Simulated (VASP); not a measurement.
# GdP (Fm-3m) in VASP: single point with r2SCAN

Aim: the single point of GdP with r2SCAN.

Program: VASP 6.6.1. These are calculated values, not measurements. Logs are shortened: lines on timing, memory, paths and dates and some standing lists are left out, and cuts for length are marked.

**1. The cell of the first run**

Symmetry: Fm-3m, No. 225, cubic system. Conventional cell: a = 5.740 Å, b = 5.740 Å, c = 5.740 Å, α = 90.00°, β = 90.00°, γ = 90.00°. Gd (site symmetry m-3m) has 6 P at 2.87 Å within 3.8 Å. P (site symmetry m-3m) has 6 Gd at 2.87 Å within 3.8 Å.

**2. Single point, r2SCAN, collinear spin, ferromagnetic start**

POSCAR

```
GdP
1.0
    0.0000000000      2.8699380000      2.8699380000
    2.8699380000      0.0000000000      2.8699380000
    2.8699380000      2.8699380000      0.0000000000
Gd P
1 1
Direct
    0.0000000000      0.0000000000      0.0000000000
    0.5000000000      0.5000000000      0.5000000000
```

INCAR.step1

```
  ALGO = Normal
  EDIFF = 1E-4
  ENCUT = 520
  GGA = PE
  ISMEAR = -1
  ISPIN = 2
  LASPH = True
  LCHARG = False
  LMAXMIX = 6
  LREAL = False
  LWAVE = True
  MAGMOM = 7 0
  NBANDS = 22
  NELM = 150
  PREC = Accurate
  SIGMA = 0.15
```

INCAR.step2

```
  ALGO = Normal
  EDIFF = 1E-7
  ENCUT = 520
  ISIF = 2
  ISMEAR = -1
  ISPIN = 2
  ISTART = 1
  LASPH = True
  LCHARG = True
  LELF = True
  LMAXMIX = 6
  LMIXTAU = True
  LORBIT = 11
  LREAL = False
  LVHAR = True
  LWAVE = False
  MAGMOM = 7 0
  METAGGA = R2SCAN
  NBANDS = 22
  NELM = 150
  PREC = Accurate
  SIGMA = 0.15
```

KPOINTS

```
k-points
0
Gamma
  9 9 9
```

Potentials or basis: VASP PAW PBE potentials, release 64 (Gd, P).

On the command line:

```
$ cat potpaw_PBE.64/Gd/POTCAR potpaw_PBE.64/P/POTCAR > POTCAR
$ cp INCAR.step1 INCAR
$ mpirun -np 1 vasp_std > vasp.out
$ cp INCAR.step2 INCAR
$ mpirun -np 1 vasp_std > vasp.out
```

OUTCAR:

```text
EDIFF = 1E-7
   ENCUT = 520
   ISIF = 2
   ISMEAR = -1
   ISPIN = 2
   ISTART = 1
   LASPH = True
   LORBIT = 11
   LREAL = False
   METAGGA = R2SCAN
   NELM = 150
   PREC = Accurate

 ion  position               nearest neighbor table
   1  0.000  0.000  0.000-   2 2.87   2 2.87   2 2.87   2 2.87   2 2.87   2 2.87
   2  0.500  0.500  0.500-   1 2.87   1 2.87   1 2.87   1 2.87   1 2.87   1 2.87

  LATTYP: Found a face centered cubic cell.
 ALAT       =     5.7398760000

  Lattice vectors:

 A1 = (   0.0000000000,   2.8699380000,   2.8699380000)
 A2 = (   2.8699380000,   0.0000000000,   2.8699380000)
 A3 = (   2.8699380000,   2.8699380000,   0.0000000000)

Analysis of symmetry for initial positions (statically):
=====================================================================
 Subroutine PRICEL returns:
 Original cell was already a primitive cell.

 Routine SETGRP: Setting up the symmetry group for a
 face centered cubic supercell.

 Subroutine GETGRP returns: Found 48 space group operations
 (whereof 48 operations were pure point group operations)
 out of a pool of 48 trial point group operations.

The static configuration has the point symmetry O_h .

Analysis of symmetry for dynamics (positions and initial velocities):
=====================================================================
 Subroutine PRICEL returns:
 Original cell was already a primitive cell.

 Routine SETGRP: Setting up the symmetry group for a
 face centered cubic supercell.

 Subroutine GETGRP returns: Found 48 space group operations
 (whereof 48 operations were pure point group operations)
 out of a pool of 48 trial point group operations.

The dynamic configuration has the point symmetry O_h .

Analysis of structural, dynamic, and magnetic symmetry:
=====================================================================
 Subroutine PRICEL returns:
 Original cell was already a primitive cell.

 Routine SETGRP: Setting up the symmetry group for a
 face centered cubic supercell.

 Subroutine GETGRP returns: Found 48 space group operations
 (whereof 48 operations were pure point group operations)
 out of a pool of 48 trial point group operations.

The overall configuration has the point symmetry O_h .

 Subroutine INISYM returns: Found 48 space group operations
 (whereof 48 operations are pure point group operations),
 and found     1 'primitive' translations

----------------------------------------------------------------------------------------

[... 111 lines left out ...]
     AMIX     =   0.40;   BMIX     =  1.00
     AMIX_MAG =   1.60;   BMIX_MAG =  1.00
  volume/ion in A,a.u.               =      23.64       159.52
  Fermi-wavevector in a.u.,A,eV,Ry     =   1.287562  2.433140 22.555966  1.657817
  Thomas-Fermi vector in A             =   2.419569
   LORBIT       =     11    0 simple, 1 ext, 2 COOP (PROOUT), +10 PAW based schemes
   METAGGA = R2SCAN    functional components
   LHFCALC =     F    Hartree Fock is set to
   AEXX    =    0.0000 exact exchange contribution
   IVDW    =     0    specifies the selected vdW correction
   LEPSILON=     F    determine dielectric tensor
   LRPA    =     F    only Hartree local field effects (RPA)
 spin polarized calculation
  energy-cutoff  :      520.00
  volume of cell :       47.28
 maximum number of plane-waves:      1299
 NGX is ok and might be reduce to    30
   NGX = 15   NGY = 15   NGZ = 15

 number of electron      22.9999993 magnetization       6.9968531

 Free energy of the ion-electron system (eV)
  ---------------------------------------------------
  ext. energy  EPLUGINS =         0.00000000
  ---------------------------------------------------
  free energy    TOTEN  =       -53.64323294 eV

  energy without entropy =      -53.62958376  energy(sigma->0) =      -53.63640835

 E-fermi :   4.0700     XC(G=0): -10.8689

 val. band max:        3.9335464515   @ k =   0.3333   0.3333   0.0000
 cond. band min:       4.0715124606   @ k =   0.1111   0.1111   0.0000
 fundamental gap:      0.1379660091
 Fermi energy:         4.0700423890

 spin component 1

 k-point     1 :       0.0000    0.0000    0.0000
  band No.  band energies     occupation
      1     -42.3658      1.00000
      2     -18.9410      1.00000
      3     -18.9408      1.00000
      4     -18.9408      1.00000
      5      -6.6875      1.00000
      6      -0.9168      1.00000
[... 589 lines left out ...]
     21      10.3438      0.00000
     22      15.1614      0.00000

 [... further k-points ...]

 spin component 2

 k-point     1 :       0.0000    0.0000    0.0000
  band No.  band energies     occupation
      1     -38.6171      1.00000
      2     -16.3605      1.00000
      3     -16.3604      1.00000
      4     -16.3604      1.00000
      5      -6.6528      1.00000
      6       3.8635      0.79849
[... 589 lines left out ...]
     21      11.4882      0.00000
     22      15.4859      0.00000

 [... further k-points ...]
[... 5 lines left out ...]
  --------------------------------------------------------------------------------------
  -------------------------------------------------------------------------------------
  Total        0.0030249      0.0030249      0.0030249      0.0000000     -0.0000000      0.0000000
  in kB        0.1025133      0.1025133      0.1025133      0.0000000     -0.0000000      0.0000000
  external PRESSURE =       0.1025133 kB  Pullay stress =       0.0000000 kB

 VOLUME and BASIS-vectors are now :
 -----------------------------------------------------------------------------
  energy-cutoff  :      520.00
  volume of cell :       47.28
      direct lattice vectors                 reciprocal lattice vectors
     0.000000000  2.869938000  2.869938000    -0.174219792  0.174219792  0.174219792
     2.869938000  0.000000000  2.869938000     0.174219792 -0.174219792  0.174219792
     2.869938000  2.869938000  0.000000000     0.174219792  0.174219792 -0.174219792

 POSITION                                       TOTAL-FORCE (eV/Angst)
 -----------------------------------------------------------------------------------
      0.00000      0.00000      0.00000         0.000000      0.000000     -0.000000
      2.86994      2.86994      2.86994        -0.000000     -0.000000      0.000000
 -----------------------------------------------------------------------------------
    total drift:                               -0.000000      0.000000      0.000000

  FREE ENERGIE OF THE ION-ELECTRON SYSTEM (eV)
  ---------------------------------------------------
  free  energy   TOTEN  =       -53.6432329422 eV

  energy  without entropy=      -53.6295837624  energy(sigma->0) =      -53.63640835

 total charge

# of ion       s       p       d       f       tot
--------------------------------------------------
    1        2.031   5.658   0.502   6.972  15.163
    2        1.019   1.576   0.000   0.000   2.595
--------------------------------------------------
tot          3.050   7.234   0.502   6.972  17.758

 magnetization (x)

# of ion       s       p       d       f       tot
--------------------------------------------------
    1       -0.012  -0.136   0.078   6.859   6.788
    2       -0.012  -0.072   0.000   0.000  -0.085
--------------------------------------------------
tot         -0.025  -0.209   0.078   6.859   6.703
```

OUTCAR.step1:

```text
EDIFF = 1E-4
   ENCUT = 520
   GGA = PE
   ISMEAR = -1
   ISPIN = 2
[... 1442 lines left out ...]
      0.00000      0.00000      0.00000        -0.000000      0.000000     -0.000000
      2.86994      2.86994      2.86994         0.000000      0.000000      0.000000
 -----------------------------------------------------------------------------------
    total drift:                               -0.000000      0.000000      0.000000

  FREE ENERGIE OF THE ION-ELECTRON SYSTEM (eV)
  ---------------------------------------------------
  free  energy   TOTEN  =       -20.3291456615 eV

  energy  without entropy=      -20.3064753945  energy(sigma->0) =      -20.31781053
```

It took 8 min on 1 thread of Intel Xeon Platinum 8259CL at 2.50GHz (Skylake/Cascade Lake), shared host; peak memory 0.24 GiB.

What came out:

* Free energy: -53.6432 eV
* Pressure: 0.0 GPa
* Band gap on the k mesh: zero (filled and empty bands overlap)
* Net moment: 7.00 μB per cell
* Site moments: Gd +6.79; P -0.09 μB
* Valence electrons inside the program's atomic spheres: Gd 15.16; P 2.60

Levels at points of the mesh, in eV from the Fermi level:
Spin up:
| k point | band 13 | band 14 | band 15 | band 16 | band 17 | band 18 |
| --- | --- | --- | --- | --- | --- | --- |
| (0.00, 0.00, 0.00) | 0.56 | 0.56 | 0.56 | 1.43 | 1.43 | 1.43 |
Spin down:
```tsv
k point	band 4	band 5	band 6	band 7	band 8	band 9	band 10	band 11	band 12	band 13
(0.00, 0.00, 0.00)	-20.43	-10.72	-0.21	-0.21	-0.21	2.04	2.15	2.15	2.15	2.33
```

Caveat: the PAW data sets were made with another functional, which shifts forces and pressure a little; spin-orbit coupling is left out, which moves the levels of the heavy elements; a cell with one magnetic atom can't hold antiferromagnetic order, which such compounds often take; semilocal functionals describe open f shells poorly, which spoils levels, moments and volumes. The state reached can hang on the start; a lower one may exist.
